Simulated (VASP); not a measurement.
# Hf7CuO15 (a cell with a defect) in VASP: a series of runs, part 2 of 2

VASP 6.6.1.

## 6. Single point, PBE, collinear spin

INCAR reads:

```
  PREC = Accurate
  ENCUT = 520
  EDIFF = 1E-6
  ISMEAR = 0
  SIGMA = 0.01
  LREAL = False
  LASPH = True
  NELM = 200
  ALGO = Normal
  ISIF = 2
  LWAVE = False
  LCHARG = True
  ISPIN = 2
  MAGMOM = 0 0 0 0 0 0 0 0.63 0.01 0.12 0.12 0 0.01 0.01 0.01 0.09 0 0.01 0 0.07 0.01 0 0
  LORBIT = 11
  NUPDOWN = 1.0
  LMAXMIX = 4
  GGA = PE
  LELF = True
  LVHAR = True
  NBANDS = 106
  GGA_COMPAT = False
```

KPOINTS reads:

```
Automatic mesh
0
Gamma
  1 1 1
  0.25 0.25 0.25
```

POSCAR reads:

```
Hf7CuO15
1.0
    0.0000000000      5.0697034800      5.1017273300
    5.2943205200      0.0000000000      5.1017273300
    5.2943205200      5.0697034800      0.0000000000
Hf Cu O
7 1 15
Direct
    0.2368629000      0.0031512100      0.0294327900
    0.2694469100      0.4705672100      0.9968487900
    0.7694469100      0.9705672100      0.4968487900
    0.2205672100      0.0194469100      0.5131371000
    0.7205672100      0.5194469100      0.0131371000
    0.2531512100      0.4868629000      0.4805530900
    0.7531512100      0.9868629000      0.9805530900
    0.7368629000      0.5031512100      0.5294327900
    0.0426738800      0.3404727000      0.0249533900
    0.5426738800      0.8404727000      0.5249533900
    0.4080999800      0.4750466100      0.6595273000
    0.9080999800      0.9750466100      0.1595273000
    0.1116944200      0.3781448800      0.3510956400
    0.6116944200      0.8781448800      0.8510956400
    0.3409349400      0.6489043600      0.1218551200
    0.8409349400      0.1489043600      0.6218551200
    0.1281448800      0.8616944200      0.4090650600
    0.6281448800      0.3616944200      0.9090650600
    0.3989043600      0.0909349400      0.1383055800
    0.8989043600      0.5909349400      0.6383055800
    0.2250466100      0.1580999800      0.7073261200
    0.0904727000      0.7926738800      0.8419000200
    0.5904727000      0.2926738800      0.3419000200
```

Potentials or basis: VASP PAW PBE potentials, release 64 (Hf_pv, Cu, O).

Run with:

```
$ cat potpaw_PBE.64/Hf_pv/POTCAR potpaw_PBE.64/Cu/POTCAR potpaw_PBE.64/O/POTCAR > POTCAR
$ mpirun -np 1 vasp_std > vasp.out
```

OUTCAR:

```text
PREC = Accurate
   ENCUT = 520
   EDIFF = 1E-6
   ISMEAR = 0
   LREAL = False
   LASPH = True
   NELM = 200
   ISIF = 2
   ISPIN = 2
   LORBIT = 11
   NUPDOWN = 1.0
   GGA = PE

 ion  position               nearest neighbor table
   1  0.237  0.003  0.029-  21 2.05  15 2.13  19 2.14  12 2.15   9 2.16  17 2.26  14 2.28   3 3.44
                             2 3.44   7 3.50   6 3.50   5 3.55   4 3.55   6 3.73   7 3.73   4 3.78
   2  0.269  0.471  0.997-  22 2.05  13 2.13  18 2.14   9 2.15  11 2.16  19 2.26  15 2.28   1 3.44
                             5 3.50   4 3.50   6 3.55   7 3.55   4 3.73   5 3.73   7 3.78   6 3.78
   3  0.769  0.971  0.497-  23 2.05  14 2.13  17 2.14  10 2.15  12 2.16  20 2.26  16 2.28   1 3.44
                             4 3.50   5 3.50   7 3.55   6 3.55   5 3.73   4 3.73   6 3.78   7 3.78
   4  0.221  0.019  0.513-  10 2.05  17 2.13  13 2.14  22 2.15  21 2.16  16 2.26  19 2.28   6 3.44
                             7 3.44   3 3.50   2 3.50   1 3.55   3 3.73   2 3.73   1 3.78
   5  0.721  0.519  0.013-   9 2.05  18 2.13  14 2.14  23 2.15  15 2.26  20 2.28   7 3.44   6 3.44
                             2 3.50   3 3.50   1 3.55   2 3.73   3 3.73   1 3.78
   6  0.253  0.487  0.481-  11 2.05  20 2.13  15 2.14  21 2.15  23 2.16  13 2.26  17 2.28   4 3.44
                             5 3.44   1 3.50   2 3.55   3 3.55   1 3.73   3 3.78   2 3.78
   7  0.753  0.987  0.981-  12 2.05  19 2.13  16 2.14  22 2.16  14 2.26  18 2.28   5 3.44   4 3.44
                             1 3.50   3 3.55   2 3.55   1 3.73   2 3.78   3 3.78
   8  0.737  0.503  0.529-  16 2.13  20 2.14  11 2.15  10 2.16  18 2.26  13 2.28
   9  0.043  0.340  0.025-   5 2.05   2 2.15   1 2.16
  10  0.543  0.840  0.525-   4 2.05   3 2.15   8 2.16
  11  0.408  0.475  0.660-   6 2.05   8 2.15   2 2.16
  12  0.908  0.975  0.160-   7 2.05   1 2.15   3 2.16
  13  0.112  0.378  0.351-   2 2.13   4 2.14   6 2.26   8 2.28
  14  0.612  0.878  0.851-   3 2.13   5 2.14   7 2.26   1 2.28
  15  0.341  0.649  0.122-   1 2.13   6 2.14   5 2.26   2 2.28
  16  0.841  0.149  0.622-   8 2.13   7 2.14   4 2.26   3 2.28
  17  0.128  0.862  0.409-   4 2.13   3 2.14   1 2.26   6 2.28
  18  0.628  0.362  0.909-   5 2.13   2 2.14   8 2.26   7 2.28
  19  0.399  0.091  0.138-   7 2.13   1 2.14   2 2.26   4 2.28
  20  0.899  0.591  0.638-   6 2.13   8 2.14   3 2.26   5 2.28
  21  0.225  0.158  0.707-   1 2.05   6 2.15   4 2.16
  22  0.090  0.793  0.842-   2 2.05   4 2.15   7 2.16
  23  0.590  0.293  0.342-   3 2.05   5 2.15   6 2.16

  LATTYP: Found a face centered orthorhombic cell.
 ALAT       =    10.1394069600
 B/A-ratio  =     1.0063167107
 C/A-ratio  =     1.0443057549

  Lattice vectors:

 A1 = (  -5.2943205200,   0.0000000000,  -5.1017273300)
 A2 = (  -5.2943205200,   5.0697034800,   0.0000000000)
 A3 = (   0.0000000000,   5.0697034800,  -5.1017273300)

Analysis of symmetry for initial positions (statically):
=====================================================================
 Subroutine PRICEL returns:
 Original cell was already a primitive cell.

 Routine SETGRP: Setting up the symmetry group for a
 face centered orthorhombic supercell.

 Subroutine GETGRP returns: Found  1 space group operations
 (whereof  1 operations were pure point group operations)
 out of a pool of  8 trial point group operations.

The static configuration has the point symmetry C_1 .

Analysis of symmetry for dynamics (positions and initial velocities):
=====================================================================
 Subroutine PRICEL returns:
 Original cell was already a primitive cell.

 Routine SETGRP: Setting up the symmetry group for a
 face centered orthorhombic supercell.

 Subroutine GETGRP returns: Found  1 space group operations
 (whereof  1 operations were pure point group operations)
 out of a pool of  8 trial point group operations.

The dynamic configuration has the point symmetry C_1 .

Analysis of structural, dynamic, and magnetic symmetry:
=====================================================================
 Subroutine PRICEL returns:
[... 155 lines left out ...]
   GGA     = PE    functional components
   LHFCALC =     F    Hartree Fock is set to
   AEXX    =    0.0000 exact exchange contribution
   IVDW    =     0    specifies the selected vdW correction
   LEPSILON=     F    determine dielectric tensor
   LRPA    =     F    only Hartree local field effects (RPA)
 spin polarized calculation
 Gauss-broadening in eV      SIGMA  =   0.01
  energy-cutoff  :      520.00
  volume of cell :      273.87
 maximum number of plane-waves:      7389
 NGX is ok and might be reduce to    54
   NGX = 27   NGY = 27   NGZ = 27

 number of electron     171.0000020 magnetization       1.0000003

 Free energy of the ion-electron system (eV)
  ---------------------------------------------------
  ext. energy  EPLUGINS =         0.00000000
  ---------------------------------------------------
  free energy    TOTEN  =      -217.96257014 eV

  energy without entropy =     -217.96257014  energy(sigma->0) =     -217.96257014

 E-fermi :   3.7483     XC(G=0): -11.2851

 val. band max:        3.6813405003   @ k =   0.2500   0.2500   0.2500
 cond. band min:       4.0214730831   @ k =   0.0000  -0.0000  -0.2500
 fundamental gap:      0.3401325828
 Fermi energy:         3.6121406526

 spin component 1

 k-point     1 :       0.2500    0.2500    0.2500
  band No.  band energies     occupation
      1     -27.2220      1.00000
      2     -27.1042      1.00000
      3     -27.0730      1.00000
      4     -27.0333      1.00000
      5     -26.9985      1.00000
      6     -26.9122      1.00000
[... 389 lines left out ...]
     96       8.4660      0.00000
     97       8.5097      0.00000
 Fermi energy:         3.7482891994

 spin component 2

 k-point     1 :       0.2500    0.2500    0.2500
  band No.  band energies     occupation
      1     -27.2268      1.00000
      2     -27.1066      1.00000
      3     -27.0739      1.00000
      4     -27.0351      1.00000
      5     -26.9991      1.00000
      6     -26.9131      1.00000
[... 389 lines left out ...]
     96       8.4751      0.00000
     97       8.5166      0.00000
 [bands above 97 left out]

------------------------ aborting loop because EDIFF is reached ----------------------------------------

  FORCE on cell =-STRESS in cart. coord.  units (eV):
  Direction    XX          YY          ZZ          XY          YZ          ZX
  --------------------------------------------------------------------------------------
  -------------------------------------------------------------------------------------
  Total      -11.2100861    -10.1950888     -7.4122523      0.5919766      0.2904380      1.1096344
  in kB      -65.5812220    -59.6432866    -43.3631428      3.4631801      1.6991198      6.4915810
  external PRESSURE =     -56.1958838 kB  Pullay stress =       0.0000000 kB

 VOLUME and BASIS-vectors are now :
 -----------------------------------------------------------------------------
  energy-cutoff  :      520.00
  volume of cell :      273.87
      direct lattice vectors                 reciprocal lattice vectors
     0.000000000  5.069703480  5.101727330    -0.094440825  0.098625097  0.098006022
     5.294320520  0.000000000  5.101727330     0.094440825 -0.098625097  0.098006022
     5.294320520  5.069703480  0.000000000     0.094440825  0.098625097 -0.098006022

 POSITION                                       TOTAL-FORCE (eV/Angst)
 -----------------------------------------------------------------------------------
      0.17251      1.35004      1.22449        -0.043338     -0.303577      0.041344
      7.76897      6.41974      3.77535        -0.436638      0.866924      0.900009
      7.76897      6.41974      8.87708        -0.730464      0.600459      0.054318
      2.81967      3.71966      1.22449         0.368682     -0.669444      0.410875
      2.81967      3.71966      6.32621        -3.539513     -1.951928     -1.729175
      5.12181      3.71966      3.77535         0.751753     -0.458530     -0.507858
[... 15 lines left out ...]
      8.65396      4.72685      4.50557         0.643916      0.022641     -1.232030
      3.35964      4.72685      4.50557        -0.100641     -0.333953      0.878335
 -----------------------------------------------------------------------------------
    total drift:                                0.000223     -0.000067      0.000264

  FREE ENERGIE OF THE ION-ELECTRON SYSTEM (eV)
  ---------------------------------------------------
  free  energy   TOTEN  =      -217.9625701350 eV

  energy  without entropy=     -217.9625701350  energy(sigma->0) =     -217.96257014

 total charge

# of ion       s       p       d       tot
------------------------------------------
    1        0.307   6.594   1.415   8.316
    2        0.306   6.592   1.420   8.318
    3        0.305   6.588   1.402   8.295
    4        0.304   6.591   1.413   8.308
    5        0.307   6.512   1.410   8.230
    6        0.307   6.594   1.418   8.319
[... 15 lines left out ...]
   22        1.560   3.526   0.000   5.086
   23        1.561   3.525   0.000   5.086
--------------------------------------------------
tot         25.833  98.861  18.925 143.618

 magnetization (x)

# of ion       s       p       d       tot
------------------------------------------
    1        0.000   0.000   0.001   0.002
    2       -0.000   0.000  -0.001  -0.001
    3       -0.000   0.000   0.001   0.001
    4        0.000   0.003   0.006   0.009
    5       -0.001  -0.001  -0.003  -0.005
    6        0.001   0.004   0.008   0.013
[... 15 lines left out ...]
   22        0.000   0.004   0.000   0.004
   23       -0.000   0.001   0.000   0.001
--------------------------------------------------
tot          0.012   0.376   0.575   0.963
```

It took 6 min on 1 thread of Intel Xeon 6975P-C (Granite Rapids), shared host; peak memory 0.62 GiB.

Results:

| Item | Value |
| --- | --- |
| Free energy | -217.9626 eV |
| Pressure | -5.6 GPa |
| Largest force | 4.433 eV/Å |
| Net moment | 1.00 μB per cell |
| Site moments | Hf +0.00, -0.00, +0.01, -0.01 (each value once); Cu +0.56; O +0.01, +0.10, +0.00, +0.08, +0.06 (each value once) μB |
| Valence electrons inside the program's atomic spheres | Hf 8.32, 8.29, 8.31, 8.23, 8.21 (each value once); Cu 9.60; O 5.08, 5.02, 5.09, 5.06, 5.10, 5.04 (each value once) |

Forces in eV/Å, atoms in the order of the input:
```
Hf  -0.043 -0.304  0.041
Hf  -0.437  0.867  0.900
Hf  -0.730  0.600  0.054
Hf   0.369 -0.669  0.411
Hf  -3.540 -1.952 -1.729
Hf   0.752 -0.459 -0.508
Hf   1.363 -2.011  3.708
Cu   1.118 -0.092 -1.206
O    1.122 -0.380 -0.180
O   -0.635 -0.270  0.274
O   -0.228 -0.327 -0.256
O   -0.391 -0.361 -0.329
O   -1.072  0.103  0.429
O    0.843  1.991 -0.835
O    0.187  0.258  0.540
O    0.282  0.623 -0.510
O   -0.027 -0.258  0.116
O    0.697  1.156 -0.262
O   -0.974  0.468 -0.360
O    0.787  0.777  0.336
O    0.014  0.551 -0.282
O    0.644  0.023 -1.232
O   -0.101 -0.334  0.878
```

Stress tensor (GPa, compression positive):
```
-6.56  0.35  0.65
 0.35 -5.96  0.17
 0.65  0.17 -4.34
```

Caveat: the k points lie up to 1.06 Å⁻¹ apart; spin-orbit coupling is left out, which moves the levels of the heavy elements; the total moment is fixed, so each spin has its own Fermi level.
